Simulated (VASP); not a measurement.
## Band gap of CsCdCl3: mesh and cell

Aim: test what besides the functional moves the gap of CsCdCl3. The starting structure is a measured crystal structure from the Crystallography Open Database. Cell and atoms stay as given unless a step says otherwise.

Main program and level: VASP 6.6.1; Kohn-Sham DFT with plane waves and PAW; LDA.

The database entry behind the starting cell is an old determination (1928), so it need not match the best structure at ambient conditions.

## (1) Set-up

The structure is cubic, space group Pm-3m (No. 221). The conventional cell has a = 5.200 Å, b = 5.200 Å, c = 5.200 Å, α = 90.00°, β = 90.00°, γ = 90.00°. Nearest to Cs lie 12 Cl at 3.68 Å. Nearest to Cd lie 6 Cl at 2.60 Å. Nearest to Cl lie 2 Cd at 2.60 Å and 4 Cs at 3.68 Å. Farther neighbours and most contacts between anions are not listed.

Coordinates:

```xyz
5
Lattice="5.2000 0.0000 0.0000 0.0000 5.2000 0.0000 0.0000 0.0000 5.2000" Properties=species:S:1:pos:R:3 pbc="T T T"
Cs    0.0000    0.0000    0.0000
Cd    2.6000    2.6000    2.6000
Cl    2.6000    2.6000    0.0000
Cl    2.6000    0.0000    2.6000
Cl    0.0000    2.6000    2.6000
```

## (2) Reference bands

Contents of INCAR:

```
SYSTEM = CsCdCl3
PREC = Accurate
ENCUT = 350
EDIFF = 1E-06
NELM = 100
ISMEAR = 0
SIGMA = 0.03
LREAL = .FALSE.
ALGO = Normal
GGA = CA
NBANDS = 36
LORBIT = 11
LWAVE = .FALSE.
LCHARG = .FALSE.
KPAR = 8
LASPH = .TRUE.
```

Contents of POSCAR:

```
CsCdCl3
1.0
    5.2000000000      0.0000000000      0.0000000000
    0.0000000000      5.2000000000      0.0000000000
    0.0000000000      0.0000000000      5.2000000000
Cs Cd Cl
1 1 3
Direct
    0.0000000000      0.0000000000      0.0000000000
    0.5000000000      0.5000000000      0.5000000000
    0.5000000000      0.5000000000      0.0000000000
    0.5000000000      0.0000000000      0.5000000000
    0.0000000000      0.5000000000      0.5000000000
```

Contents of KPOINTS:

```
Automatic mesh
0
Gamma
4 4 4
0 0 0
```

Contents of KPOINTS_OPT:

```
Line mode
8
Line-mode
Reciprocal
  0.00000000   0.00000000   0.00000000 GAMMA
  0.00000000   0.50000000   0.00000000 X

  0.00000000   0.50000000   0.00000000 X
  0.50000000   0.50000000   0.00000000 M

  0.50000000   0.50000000   0.00000000 M
  0.00000000   0.00000000   0.00000000 GAMMA

  0.00000000   0.00000000   0.00000000 GAMMA
  0.50000000   0.50000000   0.50000000 R

  0.50000000   0.50000000   0.50000000 R
  0.00000000   0.50000000   0.00000000 X

  0.50000000   0.50000000   0.00000000 M
  0.50000000   0.50000000   0.50000000 R
```

Potentials, in the order of the species: Cs_sv, Cd and Cl (LDA family, release 64).

Run with:

```console
$ mpirun -np 8 vasp_std
```

What it wrote:

```text
[banner, memory and clock lines left out]
running    8 mpi-ranks, on    1 nodes
 distrk:  each k-point on    1 cores,    8 groups
 distr:  one band on    1 cores,    1 groups

 POSCAR found type information on POSCAR CsCdCl
 POSCAR found :  3 types and       5 ions
|                                                                             |
|           W    W    AA    RRRRR   N    N  II  N    N   GGGG   !!!           |
|           W    W   A  A   R    R  NN   N  II  NN   N  G    G  !!!           |
|           W    W  A    A  R    R  N N  N  II  N N  N  G       !!!           |
|           W WW W  AAAAAA  RRRRR   N  N N  II  N  N N  G  GGG   !            |
|           WW  WW  A    A  R   R   N   NN  II  N   NN  G    G                |
|           W    W  A    A  R    R  N    N  II  N    N   GGGG   !!!           |
|                                                                             |
|     For optimal performance we recommend to set                             |
|       NCORE = 2 up to number-of-cores-per-socket                            |
|     NCORE specifies how many cores store one orbital (NPAR=cpu/NCORE).      |
|     This setting can greatly improve the performance of VASP for DFT.       |
|     The default, NCORE=1 might be grossly inefficient on modern             |
|     multi-core architectures or massively parallel machines. Do your        |
|     Unfortunately you need to use the default for GW and RPA                |
|     calculations (for HF NCORE is supported but not extensively tested      |
|     yet).                                                                   |
|                                                                             |

 LDA part: xc-table for (Slater(with rela. corr.)+CA(PZ))
 , standard interpolation
 POSCAR, INCAR and KPOINTS ok, starting setup
 FFT: planning ... GRIDC
 FFT: planning ... GRID_SOFT
 FFT: planning ... GRID
 WAVECAR not read
 entering main loop
       N       E                     dE             d eps       ncg     rms          rms(c)
DAV:   1     0.227569018914E+03    0.22757E+03   -0.15286E+04   720   0.770E+02
DAV:   2    -0.205313455900E+01   -0.22962E+03   -0.22042E+03   892   0.206E+02
DAV:   3    -0.176755635083E+02   -0.15622E+02   -0.15552E+02   900   0.554E+01
DAV:   4    -0.178297155919E+02   -0.15415E+00   -0.15406E+00   832   0.613E+00
DAV:   5    -0.178318724269E+02   -0.21568E-02   -0.21567E-02   880   0.709E-01    0.862E+00
DAV:   6    -0.169407233855E+02    0.89115E+00   -0.11564E+00   880   0.106E+01    0.722E+00
DAV:   7    -0.168178654601E+02    0.12286E+00   -0.41805E-01   828   0.423E+00    0.373E+00
DAV:   8    -0.168063639435E+02    0.11502E-01   -0.14049E-01   860   0.250E+00    0.821E-01
DAV:   9    -0.168040261234E+02    0.23378E-02   -0.17965E-02   856   0.122E+00    0.270E-01
DAV:  10    -0.168037336727E+02    0.29245E-03   -0.19268E-03   868   0.285E-01    0.484E-02
DAV:  11    -0.168037390189E+02   -0.53462E-05   -0.14794E-04   776   0.718E-02    0.274E-02
DAV:  12    -0.168037390527E+02   -0.33800E-07   -0.11831E-05   852   0.176E-02    0.143E-02
DAV:  13    -0.168037382400E+02    0.81267E-06   -0.41899E-06   788   0.182E-02
   1 F= -.16803738E+02 E0= -.16803738E+02  d E =-.544831E-12
 Start KPOINTS_OPT (optional k-point list driver)
k-point batch [1-10\48]
       N       E                     dE             ncg
DAV:   1    -0.555889697013E+02   -0.38896E+04      720
DAV:   2    -0.233023608193E+04   -0.22746E+04      896
DAV:   3    -0.248660440185E+04   -0.15637E+03      880
DAV:   4    -0.248814340276E+04   -0.15390E+01      868
DAV:   5    -0.248816322654E+04   -0.19824E-01      876
DAV:   6    -0.248816357699E+04   -0.35044E-03      864
DAV:   7    -0.248816358446E+04   -0.74784E-05      888
DAV:   8    -0.248816358462E+04   -0.15189E-06      656
[...]
k-point batch [41-48\48]
       N       E                     dE             ncg
DAV:   1     0.119477087082E+04   -0.77061E+04      576
DAV:   2    -0.630448227434E+03   -0.18252E+04      720
DAV:   3    -0.754189554385E+03   -0.12374E+03      712
DAV:   4    -0.755440877316E+03   -0.12513E+01      672
DAV:   5    -0.755457602093E+03   -0.16725E-01      672
DAV:   6    -0.755457936315E+03   -0.33422E-03      724
DAV:   7    -0.755457942123E+03   -0.58080E-05      684
DAV:   8    -0.755457942239E+03   -0.11565E-06      512
```

The job ended after 5.8 s (8 MPI ranks of Intel Xeon 6975P-C (Granite Rapids), shared host; peak memory 1.5 GiB).

The logs omit lines about the potential files and the build; timing stands in the text.

From OUTCAR (step 2):

```text
ion  position               nearest neighbor table
   1  0.000  0.000  0.000-
   2  0.500  0.500  0.500-   3 2.60   4 2.60   5 2.60   3 2.60   4 2.60   5 2.60
   3  0.500  0.500  0.000-   2 2.60   2 2.60
   4  0.500  0.000  0.500-   2 2.60   2 2.60
   5  0.000  0.500  0.500-   2 2.60   2 2.60

  LATTYP: Found a simple cubic cell.
 ALAT       =     5.2000000000

 Subroutine GETGRP returns: Found 48 space group operations
 (whereof 48 operations were pure point group operations)

The static configuration has the point symmetry O_h .

 Found     10 irreducible k-points:

   k-points           NKPTS =     10   k-points in BZ     NKDIM =     10   number of bands    NBANDS=     36

   dimension x,y,z NGX =    32 NGY =   32 NGZ =   32
   dimension x,y,z NGXF=    64 NGYF=   64 NGZF=   64

   ENCUT  =  350.0 eV  25.72 Ry    5.07 a.u.   7.93  7.93  7.93*2*pi/ulx,y,z

   NELECT =      42.0000    total number of electrons

 k-points in reciprocal lattice and weights: Automatic mesh
   0.00000000  0.00000000  0.00000000       0.016
   0.25000000  0.00000000  0.00000000       0.094
   0.50000000  0.00000000  0.00000000       0.047
   0.25000000  0.25000000  0.00000000       0.188
   0.50000000  0.25000000  0.00000000       0.188
   0.50000000  0.50000000  0.00000000       0.047
   0.25000000  0.25000000  0.25000000       0.125
   0.50000000  0.25000000  0.25000000       0.188
   0.50000000  0.50000000  0.25000000       0.094
   0.50000000  0.50000000  0.50000000       0.016

 average (electrostatic) potential at core
       1 -47.5422       2 -40.5805       3 -97.5697       4 -97.5697       5 -97.5697

 E-fermi :   0.0449

 k-point     1 :       0.0000    0.0000    0.0000
  band No.  band energies     occupation
    ...
     17      -1.0103      2.00000
     18      -1.0103      2.00000
     19      -0.6769      2.00000
     20      -0.6769      2.00000
     21      -0.6769      2.00000
     22       1.4372      0.00000
     23       5.4761      0.00000
     24       5.7906      0.00000
     25       5.7906      0.00000
     26       7.0766      0.00000
    ...

 k-point     2 :       0.2500    0.0000    0.0000
  band No.  band energies     occupation
    ...
     17      -1.1276      2.00000
     18      -1.0505      2.00000
     19      -1.0505      2.00000
     20      -0.7771      2.00000
     21      -0.7771      2.00000
     22       2.6346      0.00000
     23       6.1401      0.00000
     24       6.3777      0.00000
     25       6.4725      0.00000
     26       7.2997      0.00000
    ...

 k-point     3 :       0.5000    0.0000    0.0000
  band No.  band energies     occupation
    ...
     17      -1.2370      2.00000
     18      -1.0070      2.00000
     19      -1.0070      2.00000
     20      -0.9501      2.00000
     21      -0.9501      2.00000
     22       4.1809      0.00000
     23       6.8226      0.00000
     24       7.1227      0.00000
     25       7.6418      0.00000
     26       7.9126      0.00000
    ...

  Total       -1.5757253     -1.5757253     -1.5757253     -0.0000000     -0.0000000      0.0000000
  in kB      -17.9548204    -17.9548204    -17.9548204     -0.0000000     -0.0000000      0.0000000
  external PRESSURE =     -17.9548204 kB  Pullay stress =       0.0000000 kB

  energy-cutoff  :      350.00
  volume of cell :      140.61
      direct lattice vectors                 reciprocal lattice vectors
     5.200000000  0.000000000  0.000000000     0.192307692  0.000000000  0.000000000
     0.000000000  5.200000000  0.000000000     0.000000000  0.192307692  0.000000000
     0.000000000  0.000000000  5.200000000     0.000000000  0.000000000  0.192307692

 POSITION                                       TOTAL-FORCE (eV/Angst)
 -----------------------------------------------------------------------------------
      0.00000      0.00000      0.00000         0.000000      0.000000      0.000000
      2.60000      2.60000      2.60000         0.000000      0.000000      0.000000
      2.60000      2.60000      0.00000         0.000000      0.000000      0.000000
      2.60000      0.00000      2.60000         0.000000      0.000000      0.000000
      0.00000      2.60000      2.60000         0.000000      0.000000      0.000000
 -----------------------------------------------------------------------------------
    total drift:                                0.000000     -0.000000     -0.000000

  FREE ENERGIE OF THE ION-ELECTRON SYSTEM (eV)
  ---------------------------------------------------
  free  energy   TOTEN  =       -16.8037382400 eV

  energy  without entropy=      -16.8037382400  energy(sigma->0) =      -16.80373824

 total charge
# of ion       s       p       d       tot
------------------------------------------
    1        1.837   4.685   0.026   6.547
    2        0.344   0.256   9.592  10.192
    3        1.591   3.504   0.000   5.096
    4        1.591   3.504   0.000   5.096
    5        1.591   3.504   0.000   5.096
--------------------------------------------------
tot          6.955  15.454   9.617  32.026

[... 3 further parts left out ...]
```

Spin-orbit coupling is off here; with elements this heavy it can split and shift levels by tenths of an eV.

The reference gap is 1.530 eV.

## (3) Bands with cell and atoms relaxed by LDA

Against step 2 the input has another starting structure. The cell comes from a relaxation at this level, not shown (134.37 Å³).

INCAR is that of step 2.

POSCAR: that of step 2 with these lines changed.

```diff
@@ -2,5 +2,5 @@
 1.0
-    5.2000000000      0.0000000000      0.0000000000
-    0.0000000000      5.2000000000      0.0000000000
-    0.0000000000      0.0000000000      5.2000000000
+    5.1219196275      0.0000000000      0.0000000000
+    0.0000000000      5.1219196275      0.0000000000
+    0.0000000000      0.0000000000      5.1219196275
 Cs Cd Cl
```

KPOINTS is that of step 2.

KPOINTS_OPT is that of step 2.

Run with:

```console
$ mpirun -np 8 vasp_std
```

What it wrote:

```text
[banner, memory and clock lines left out]
running    8 mpi-ranks, on    1 nodes
[...]
[... a notice as in an earlier step ...]

 LDA part: xc-table for (Slater(with rela. corr.)+CA(PZ))
 , standard interpolation
 POSCAR, INCAR and KPOINTS ok, starting setup
[...]
entering main loop
       N       E                     dE             d eps       ncg     rms          rms(c)
DAV:   1     0.227207244750E+03    0.22721E+03   -0.15334E+04   720   0.771E+02
DAV:   2    -0.212031274769E+01   -0.22933E+03   -0.21993E+03   892   0.207E+02
DAV:   3    -0.176694073191E+02   -0.15549E+02   -0.15478E+02   884   0.557E+01
DAV:   4    -0.178167813541E+02   -0.14737E+00   -0.14731E+00   844   0.603E+00
[...]
DAV:  12    -0.168345798991E+02    0.28844E-05   -0.17401E-05   824   0.227E-02    0.183E-02
DAV:  13    -0.168345782067E+02    0.16924E-05   -0.58071E-06   836   0.225E-02    0.597E-03
DAV:  14    -0.168345781865E+02    0.20218E-07   -0.86397E-07   456   0.427E-03
   1 F= -.16834578E+02 E0= -.16834578E+02  d E =-.597354E-17
 Start KPOINTS_OPT (optional k-point list driver)
k-point batch [1-10\48]
       N       E                     dE             ncg
DAV:   1     0.379713145578E+02   -0.38850E+04      720
DAV:   2    -0.222343302808E+04   -0.22614E+04      888
DAV:   3    -0.236957742776E+04   -0.14614E+03      912
DAV:   4    -0.237093933424E+04   -0.13619E+01      876
DAV:   5    -0.237095658273E+04   -0.17248E-01      860
DAV:   6    -0.237095689988E+04   -0.31715E-03      888
DAV:   7    -0.237095690642E+04   -0.65373E-05      876
DAV:   8    -0.237095690655E+04   -0.12816E-06      664
[...]
k-point batch [41-48\48]
       N       E                     dE             ncg
DAV:   1     0.146107633075E+04   -0.77858E+04      576
DAV:   2    -0.338605371577E+03   -0.17997E+04      716
DAV:   3    -0.452794484307E+03   -0.11419E+03      704
DAV:   4    -0.453917191172E+03   -0.11227E+01      668
DAV:   5    -0.453932433705E+03   -0.15243E-01      712
DAV:   6    -0.453932693868E+03   -0.26016E-03      688
DAV:   7    -0.453932698962E+03   -0.50943E-05      720
DAV:   8    -0.453932699059E+03   -0.97387E-07      504
```

Elapsed: 5.8 s, on 8 MPI ranks; peak memory 1.4 GiB.

Parts of OUTCAR (step 3):

```text
  Total       -0.0502727     -0.0502727     -0.0502727     -0.0000000      0.0000000     -0.0000000
  in kB       -0.5994384     -0.5994384     -0.5994384     -0.0000000      0.0000000     -0.0000000
  external PRESSURE =      -0.5994384 kB  Pullay stress =       0.0000000 kB

 POSITION                                       TOTAL-FORCE (eV/Angst)
 -----------------------------------------------------------------------------------
      0.00000      0.00000      0.00000         0.000000      0.000000      0.000000
      2.56096      2.56096      2.56096         0.000000      0.000000      0.000000
      2.56096      2.56096      0.00000         0.000000      0.000000      0.000000
      2.56096      0.00000      2.56096         0.000000      0.000000      0.000000
      0.00000      2.56096      2.56096         0.000000      0.000000      0.000000
 -----------------------------------------------------------------------------------
    total drift:                                0.000000     -0.000000     -0.000000

  FREE ENERGIE OF THE ION-ELECTRON SYSTEM (eV)
  ---------------------------------------------------
  free  energy   TOTEN  =       -16.8345781865 eV

  energy  without entropy=      -16.8345781865  energy(sigma->0) =      -16.83457819

[... 1 part as in an earlier step ...]

[... 2 further parts left out ...]
[key lines of the parts left out:]
E-fermi :   0.5134
```

With cell and atoms relaxed by LDA the gap is 1.602 eV, +0.072 eV from the reference.

## (4) Bands with a 6×6×6 mesh

Against step 2 the input has a 6×6×6 mesh.

INCAR is that of step 3.

POSCAR: that of step 3 with these lines changed.

```diff
@@ -2,5 +2,5 @@
 1.0
-    5.1219196275      0.0000000000      0.0000000000
-    0.0000000000      5.1219196275      0.0000000000
-    0.0000000000      0.0000000000      5.1219196275
+    5.2000000000      0.0000000000      0.0000000000
+    0.0000000000      5.2000000000      0.0000000000
+    0.0000000000      0.0000000000      5.2000000000
 Cs Cd Cl
```

Contents of KPOINTS:

```
Automatic mesh
0
Gamma
6 6 6
0 0 0
```

KPOINTS_OPT is that of step 3.

Run with:

```console
$ mpirun -np 8 vasp_std
```

What it wrote:

```text
[... set-up lines as in an earlier step ...]
 entering main loop
       N       E                     dE             d eps       ncg     rms          rms(c)
DAV:   1     0.230082816744E+03    0.23008E+03   -0.15450E+04  1440   0.772E+02
DAV:   2    -0.141362585507E+01   -0.23150E+03   -0.22021E+03  1788   0.206E+02
DAV:   3    -0.176720985966E+02   -0.16258E+02   -0.16176E+02  1768   0.562E+01
DAV:   4    -0.178299234894E+02   -0.15782E+00   -0.15774E+00  1712   0.623E+00
[...]
DAV:  11    -0.168042181243E+02   -0.37035E-05   -0.17575E-04  1588   0.820E-02    0.316E-02
DAV:  12    -0.168042179685E+02    0.15575E-06   -0.13974E-05  1736   0.189E-02    0.168E-02
DAV:  13    -0.168042169975E+02    0.97104E-06   -0.46102E-06  1604   0.192E-02
   1 F= -.16804217E+02 E0= -.16804217E+02  d E =-.269232E-12
 Start KPOINTS_OPT (optional k-point list driver)
k-point batch [1-20\48]
       N       E                     dE             ncg
DAV:   1    -0.140153098217E+03   -0.11663E+05     1440
DAV:   2    -0.466856587658E+04   -0.45284E+04     1824
DAV:   3    -0.497677481657E+04   -0.30821E+03     1764
DAV:   4    -0.497977182755E+04   -0.29970E+01     1668
DAV:   5    -0.497981108115E+04   -0.39254E-01     1736
DAV:   6    -0.497981178026E+04   -0.69911E-03     1724
DAV:   7    -0.497981179432E+04   -0.14059E-04     1808
DAV:   8    -0.497981179458E+04   -0.25945E-06     1216
[...]
k-point batch [41-48\48]
       N       E                     dE             ncg
DAV:   1     0.102750601737E+05   -0.78103E+04      576
DAV:   2     0.842236553420E+04   -0.18527E+04      748
DAV:   3     0.829500216327E+04   -0.12736E+03      720
DAV:   4     0.829377509288E+04   -0.12271E+01      636
DAV:   5     0.829375867797E+04   -0.16415E-01      692
DAV:   6     0.829375839542E+04   -0.28255E-03      684
DAV:   7     0.829375838975E+04   -0.56619E-05      736
DAV:   8     0.829375838966E+04   -0.96941E-07      488
```

Run time: 5.8 s. Hardware: 8 MPI ranks; peak memory 1.7 GiB.

From OUTCAR (step 4):

```text
  Total       -1.5765047     -1.5765047     -1.5765047      0.0000000      0.0000000     -0.0000000
  in kB      -17.9637011    -17.9637011    -17.9637011      0.0000000      0.0000000     -0.0000000
  external PRESSURE =     -17.9637011 kB  Pullay stress =       0.0000000 kB

  FREE ENERGIE OF THE ION-ELECTRON SYSTEM (eV)
  ---------------------------------------------------
  free  energy   TOTEN  =       -16.8042169975 eV

  energy  without entropy=      -16.8042169975  energy(sigma->0) =      -16.80421700

[... 2 parts as in an earlier step ...]

[... 2 further parts left out ...]
[key lines of the parts left out:]
E-fermi :   0.0448
```

With a 6×6×6 mesh the gap is 1.531 eV, +0.000 eV from the reference.

## (5) Comparison

| run | gap (eV) | change (eV) | core minutes |
| --- | --- | --- | --- |
| reference | 1.53 | - | 0.773 |
| cell and atoms relaxed by LDA | 1.602 | 0.072 | 0.773 |
| a 6×6×6 mesh | 1.531 | 0.0 | 0.773 |

Core minutes are wall time times ranks of the run shown, on a shared host.

## (6) What came out

```yaml
reference_gap: 1.530 eV
gap_with_cell_and_atoms_relaxed_by_lda: 1.602 eV
gap_with_a_6x6x6_mesh: 1.531 eV
```

In words: Among the runs that read a gap along the path, the one with cell and atoms relaxed by LDA moves it most, by +0.072 eV. On finer settings it changes by +0.000 eV with a 6×6×6 mesh. The functional's own error isn't tested here. Further runs on this material are not shown.

[Lines on the potential files, build, host, timing and source positions are cut from VASP's logs without a mark.]

[Logs are printed without paths, hosts, clocks, repeated set-up lines and the standing remarks that a program may print on its own settings, such as how far it seeks lower states.]

[Hosts, paths, dates, database ids (printed as entryN), source tags and the programs' standing remarks are cut or masked in the printed files.]
